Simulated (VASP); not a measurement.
# LaMgO3 (P1) in VASP: a series of runs, part 2 of 2

VASP 6.6.1.

### Step 5. Single point, PBEsol

Contents of INCAR:

```
SYSTEM = LaMgO3
  PREC = Accurate
  ENCUT = 520
  EDIFF = 1E-7
  ISMEAR = -1
  SIGMA = 0.1
  LREAL = .False.
  LASPH = .True.
  NELM = 80
  ALGO = Normal
  ISIF = 2
  LWAVE = .False.
  LCHARG = .True.
  GGA = PS
  LELF = .True.
  LVHAR = .True.
  NBANDS = 24
```

Contents of KPOINTS:

```
regular mesh
0
Gamma
  4 4 4
  0 0 0
```

Contents of POSCAR:

```
LaMgO3
1.0
    3.9457900000      0.0000000000      0.0000000000
    0.0000000000      3.9457900000      0.0000000000
    0.0000000000      0.0000000000      3.9457900000
La Mg O
1 1 3
Direct
    0.0171300000      0.0463600000      0.9658600000
    0.5173700000      0.5664100000      0.4807300000
    0.4989600000      0.4639900000      0.0142100000
    0.4671500000      0.0155900000      0.4968349548
    0.9897500000      0.4846500000      0.5067700000
```

Potentials or basis: VASP PAW PBE potentials, release 64 (La, Mg, O).

Command:

```
$ cat potpaw_PBE.64/La/POTCAR potpaw_PBE.64/Mg/POTCAR potpaw_PBE.64/O/POTCAR > POTCAR
$ mpirun -np 1 vasp_std > vasp.out
```

OUTCAR:

```text
SYSTEM = LaMgO3
   PREC = Accurate
   ENCUT = 520
   EDIFF = 1E-7
   ISMEAR = -1
   LREAL = .False.
   LASPH = .True.
   NELM = 80
   ISIF = 2
   GGA = PS

 ion  position               nearest neighbor table
   1  0.017  0.046  0.966-   5 2.51   3 2.52   4 2.57   3 2.63   4 2.75   5 2.75   2 3.34   2 3.34
                             2 3.41   2 3.41   2 3.43   2 3.43   2 3.50   2 3.50
   2  0.517  0.566  0.481-   4 1.78   3 1.89   5 1.89   5 2.11   3 2.14   4 2.18   1 3.34   1 3.34
                             1 3.41   1 3.41   1 3.43   1 3.43   1 3.50   1 3.50
   3  0.499  0.464  0.014-   2 1.89   2 2.14   1 2.52   1 2.63
[... 855 lines left out ...]
  -------------------------------------------------------------------------------------
  Total       -1.0997228      1.6059293     -1.1598344     -0.8736934      0.8044226      0.1943762
  in kB      -28.6808435     41.8827413    -30.2485571    -22.7859802     20.9793929      5.0693451
  external PRESSURE =      -5.6822198 kB  Pullay stress =       0.0000000 kB

 VOLUME and BASIS-vectors are now :
 -----------------------------------------------------------------------------
  energy-cutoff  :      520.00
  volume of cell :       61.43
      direct lattice vectors                 reciprocal lattice vectors
     3.945790000  0.000000000  0.000000000     0.253434673  0.000000000  0.000000000
     0.000000000  3.945790000  0.000000000     0.000000000  0.253434673  0.000000000
     0.000000000  0.000000000  3.945790000     0.000000000  0.000000000  0.253434673

 POSITION                                       TOTAL-FORCE (eV/Angst)
 -----------------------------------------------------------------------------------
      0.06759      0.18293      3.81108         0.214532      0.797196      0.015114
      2.04143      2.23493      1.89686        -1.134705     -3.451522      1.138677
      1.96879      1.83081      0.05607        -0.072958      0.324376     -1.724230
      1.84328      0.06151      1.96041        -0.092593      2.008226      0.306265
      3.90535      1.91233      1.99961         1.085724      0.321724      0.264174
 -----------------------------------------------------------------------------------
    total drift:                               -0.000026     -0.000389     -0.000155

  FREE ENERGIE OF THE ION-ELECTRON SYSTEM (eV)
  ---------------------------------------------------
  free  energy   TOTEN  =       -35.2195863356 eV

  energy  without entropy=      -35.0741423938  energy(sigma->0) =      -35.14686436
```

OSZICAR:

```text
N       E                     dE             d eps       ncg     rms          rms(c)
DAV:   1     0.273776846835E+03    0.27378E+03   -0.12961E+04  1928   0.186E+03
DAV:   2     0.853693569509E+01   -0.26524E+03   -0.20750E+03  1976   0.315E+02
DAV:   3    -0.361269501685E+02   -0.44664E+02   -0.43418E+02  2384   0.140E+02
DAV:   4    -0.383977242867E+02   -0.22708E+01   -0.21849E+01  3072   0.303E+01
DAV:   5    -0.384505950006E+02   -0.52871E-01   -0.52572E-01  2104   0.395E+00    0.102E+01
DAV:   6    -0.352885629845E+02    0.31620E+01   -0.19252E+01  2784   0.231E+01    0.427E+00
DAV:   7    -0.352591758380E+02    0.29387E-01   -0.11878E+00  2232   0.669E+00    0.236E+00
DAV:   8    -0.352431059945E+02    0.16070E-01   -0.46460E-01  2936   0.355E+00    0.174E+00
DAV:   9    -0.352177778653E+02    0.25328E-01   -0.15668E-01  2872   0.240E+00    0.279E-01
DAV:  10    -0.352190813770E+02   -0.13035E-02   -0.15616E-02  2456   0.812E-01    0.161E-01
DAV:  11    -0.352193065390E+02   -0.22516E-03   -0.22410E-03  3040   0.313E-01    0.992E-02
DAV:  12    -0.352194705975E+02   -0.16406E-03   -0.88142E-04  2784   0.176E-01    0.649E-02
DAV:  13    -0.352195458841E+02   -0.75287E-04   -0.40211E-04  3016   0.110E-01    0.345E-02
DAV:  14    -0.352195820530E+02   -0.36169E-04   -0.18875E-04  2416   0.947E-02    0.139E-02
DAV:  15    -0.352195848313E+02   -0.27782E-05   -0.26254E-05  3328   0.289E-02    0.807E-03
DAV:  16    -0.352195862329E+02   -0.14016E-05   -0.12644E-05  2336   0.209E-02    0.280E-03
DAV:  17    -0.352195863339E+02   -0.10103E-06   -0.17263E-06  2568   0.921E-03    0.173E-03
DAV:  18    -0.352195863356E+02   -0.16562E-08   -0.47561E-07  1656   0.407E-03
   1 F= -.35219586E+02 E0= -.35146864E+02  d E =-.145444E+00
```

stdout:

```text
POSCAR found type information on POSCAR LaMgO
 POSCAR found :  3 types and       5 ions
 scaLAPACK will be used
 -----------------------------------------------------------------------------
|                                                                             |
|                                                                             |
|     You enforced a specific xc type in the INCAR file but a different       |
|     I HOPE YOU KNOW WHAT YOU ARE DOING!                                     |
|                                                                             |
 -----------------------------------------------------------------------------

 LDA part: xc-table for (Slater+PW92), standard interpolation
 POSCAR, INCAR and KPOINTS ok, starting setup
 FFT: planning ... GRIDC
 FFT: planning ... GRID_SOFT
 FFT: planning ... GRID
 WAVECAR not read
 entering main loop
```

Wall time 60 s (1 thread of Intel Xeon Platinum 8488C (Sapphire Rapids), shared host); peak memory 0.22 GiB.

Results:

```yaml
Free_energy: -35.2196 eV
Pressure: -0.6 GPa
Largest_force: 3.808 eV/Å
Band_gap_on_the_k_mesh: none (metal or under the smearing width)
```

Forces on the atoms (eV/Å):
```
La   0.215  0.797  0.015
Mg  -1.135 -3.452  1.139
O   -0.073  0.324 -1.724
O   -0.093  2.008  0.306
O    1.086  0.322  0.264
```

Stress tensor (GPa, compression positive):
```
-2.87 -2.28  0.51
-2.28  4.19  2.10
 0.51  2.10 -3.02
```

Levels at points of the mesh, in eV from the Fermi level:
```tsv
k point	band 12	band 13	band 14	band 15	band 16	band 17	band 18	band 19	band 20	band 21
(0.00, 0.00, 0.00)	-1.28	-1.07	0.03	0.15	0.23	3.61	3.69	4.45	4.55	4.58
(0.50, 0.00, 0.00)	-2.04	-1.21	-1.11	-0.48	-0.29	4.24	4.37	4.43	4.50	4.53
(0.00, 0.50, 0.00)	-1.93	-1.40	-1.23	-0.38	-0.28	4.21	4.32	4.39	4.52	4.52
(0.00, 0.00, 0.50)	-1.95	-1.28	-0.93	-0.44	-0.34	4.23	4.38	4.41	4.51	4.53
(0.50, 0.50, 0.00)	-1.58	-1.02	-0.99	-0.35	0.10	4.22	4.31	4.48	4.51	4.53
(0.00, 0.50, 0.50)	-1.65	-1.08	-1.02	-0.35	0.12	4.22	4.31	4.50	4.51	4.54
(0.50, 0.00, 0.50)	-1.57	-1.12	-1.11	-0.36	-0.02	4.25	4.29	4.47	4.53	4.54
(0.50, 0.50, 0.50)	-0.38	-0.37	-0.07	0.02	0.15	4.31	4.35	4.36	4.50	4.56
```

Caveat: the k mesh is coarse (spacing up to 0.40 Å⁻¹), so the values aren't converged; the PAW data sets were made with another functional, which shifts forces and pressure a little; an odd number of electrons without spin polarisation forces a metal; a magnetic or distorted state may lie lower.

### Step 6. Single point, PBEsol

Contents of INCAR:

```
PREC = Accurate ; ENCUT = 520
EDIFF = 1E-6 ; ISMEAR = -1
SIGMA = 0.1 ; LREAL = F
LASPH = T ; NELM = 100
ALGO = Normal ; ISIF = 2
LWAVE = F ; LCHARG = F
GGA = PS ; NBANDS = 24
```

Contents of KPOINTS:

```
Automatic mesh
0
Gamma
  4 4 4
```

Edit POSCAR of step 5 so:

```diff
@@ -11,3 +11,3 @@
     0.4989600000      0.4639900000      0.0142100000
-    0.4671500000      0.0155900000      0.4968349548
+    0.4671500000      0.0155900000      0.4887250452
     0.9897500000      0.4846500000      0.5067700000
```

Potentials or basis: VASP PAW PBE potentials, release 64 (La, Mg, O).

Command:

```
$ cat potpaw_PBE.64/La/POTCAR potpaw_PBE.64/Mg/POTCAR potpaw_PBE.64/O/POTCAR > POTCAR
$ mpirun -np 1 vasp_std > vasp.out
```

It took 57 s on 1 thread of Intel Xeon Platinum 8488C (Sapphire Rapids), shared host; peak memory 0.22 GiB.

It converged, with:

```
Free energy            : -35.2093 eV
Pressure               : -0.6 GPa
Largest force          : 3.822 eV/Å
Band gap on the k mesh : none (metal or under the smearing width)
```

Forces in eV/Å, atoms in the order of the input:
```
La   0.220  0.804  0.050
Mg  -1.132 -3.468  1.137
O   -0.071  0.309 -1.811
O   -0.105  2.033  0.337
O    1.088  0.323  0.286
```

Stress tensor (GPa, compression positive):
```
-2.90 -2.28  0.52
-2.28  4.27  1.96
 0.52  1.96 -3.21
```

Levels at points of the mesh, in eV from the Fermi level:
```csv
k point,band 14,band 15,band 16,band 17,band 18,band 19
"(0.00, 0.00, 0.00)",0.03,0.14,0.24,3.59,3.69,4.44
"(0.50, 0.00, 0.00)",-1.11,-0.49,-0.28,4.22,4.36,4.41
"(0.00, 0.50, 0.00)",-1.22,-0.38,-0.28,4.19,4.31,4.37
"(0.00, 0.00, 0.50)",-0.93,-0.43,-0.34,4.22,4.38,4.40
"(0.50, 0.50, 0.00)",-0.99,-0.34,0.11,4.21,4.30,4.47
"(0.00, 0.50, 0.50)",-1.02,-0.35,0.12,4.21,4.29,4.48
"(0.50, 0.00, 0.50)",-1.11,-0.36,-0.02,4.24,4.28,4.45
"(0.50, 0.50, 0.50)",-0.07,0.04,0.14,4.30,4.34,4.35
```

Caveat: the k mesh is coarse (spacing up to 0.40 Å⁻¹), so the values aren't converged; the PAW data sets were made with another functional, which shifts forces and pressure a little; an odd number of electrons without spin polarisation forces a metal; a magnetic or distorted state may lie lower. The run has no spin-orbit coupling, so splittings on La are missing.
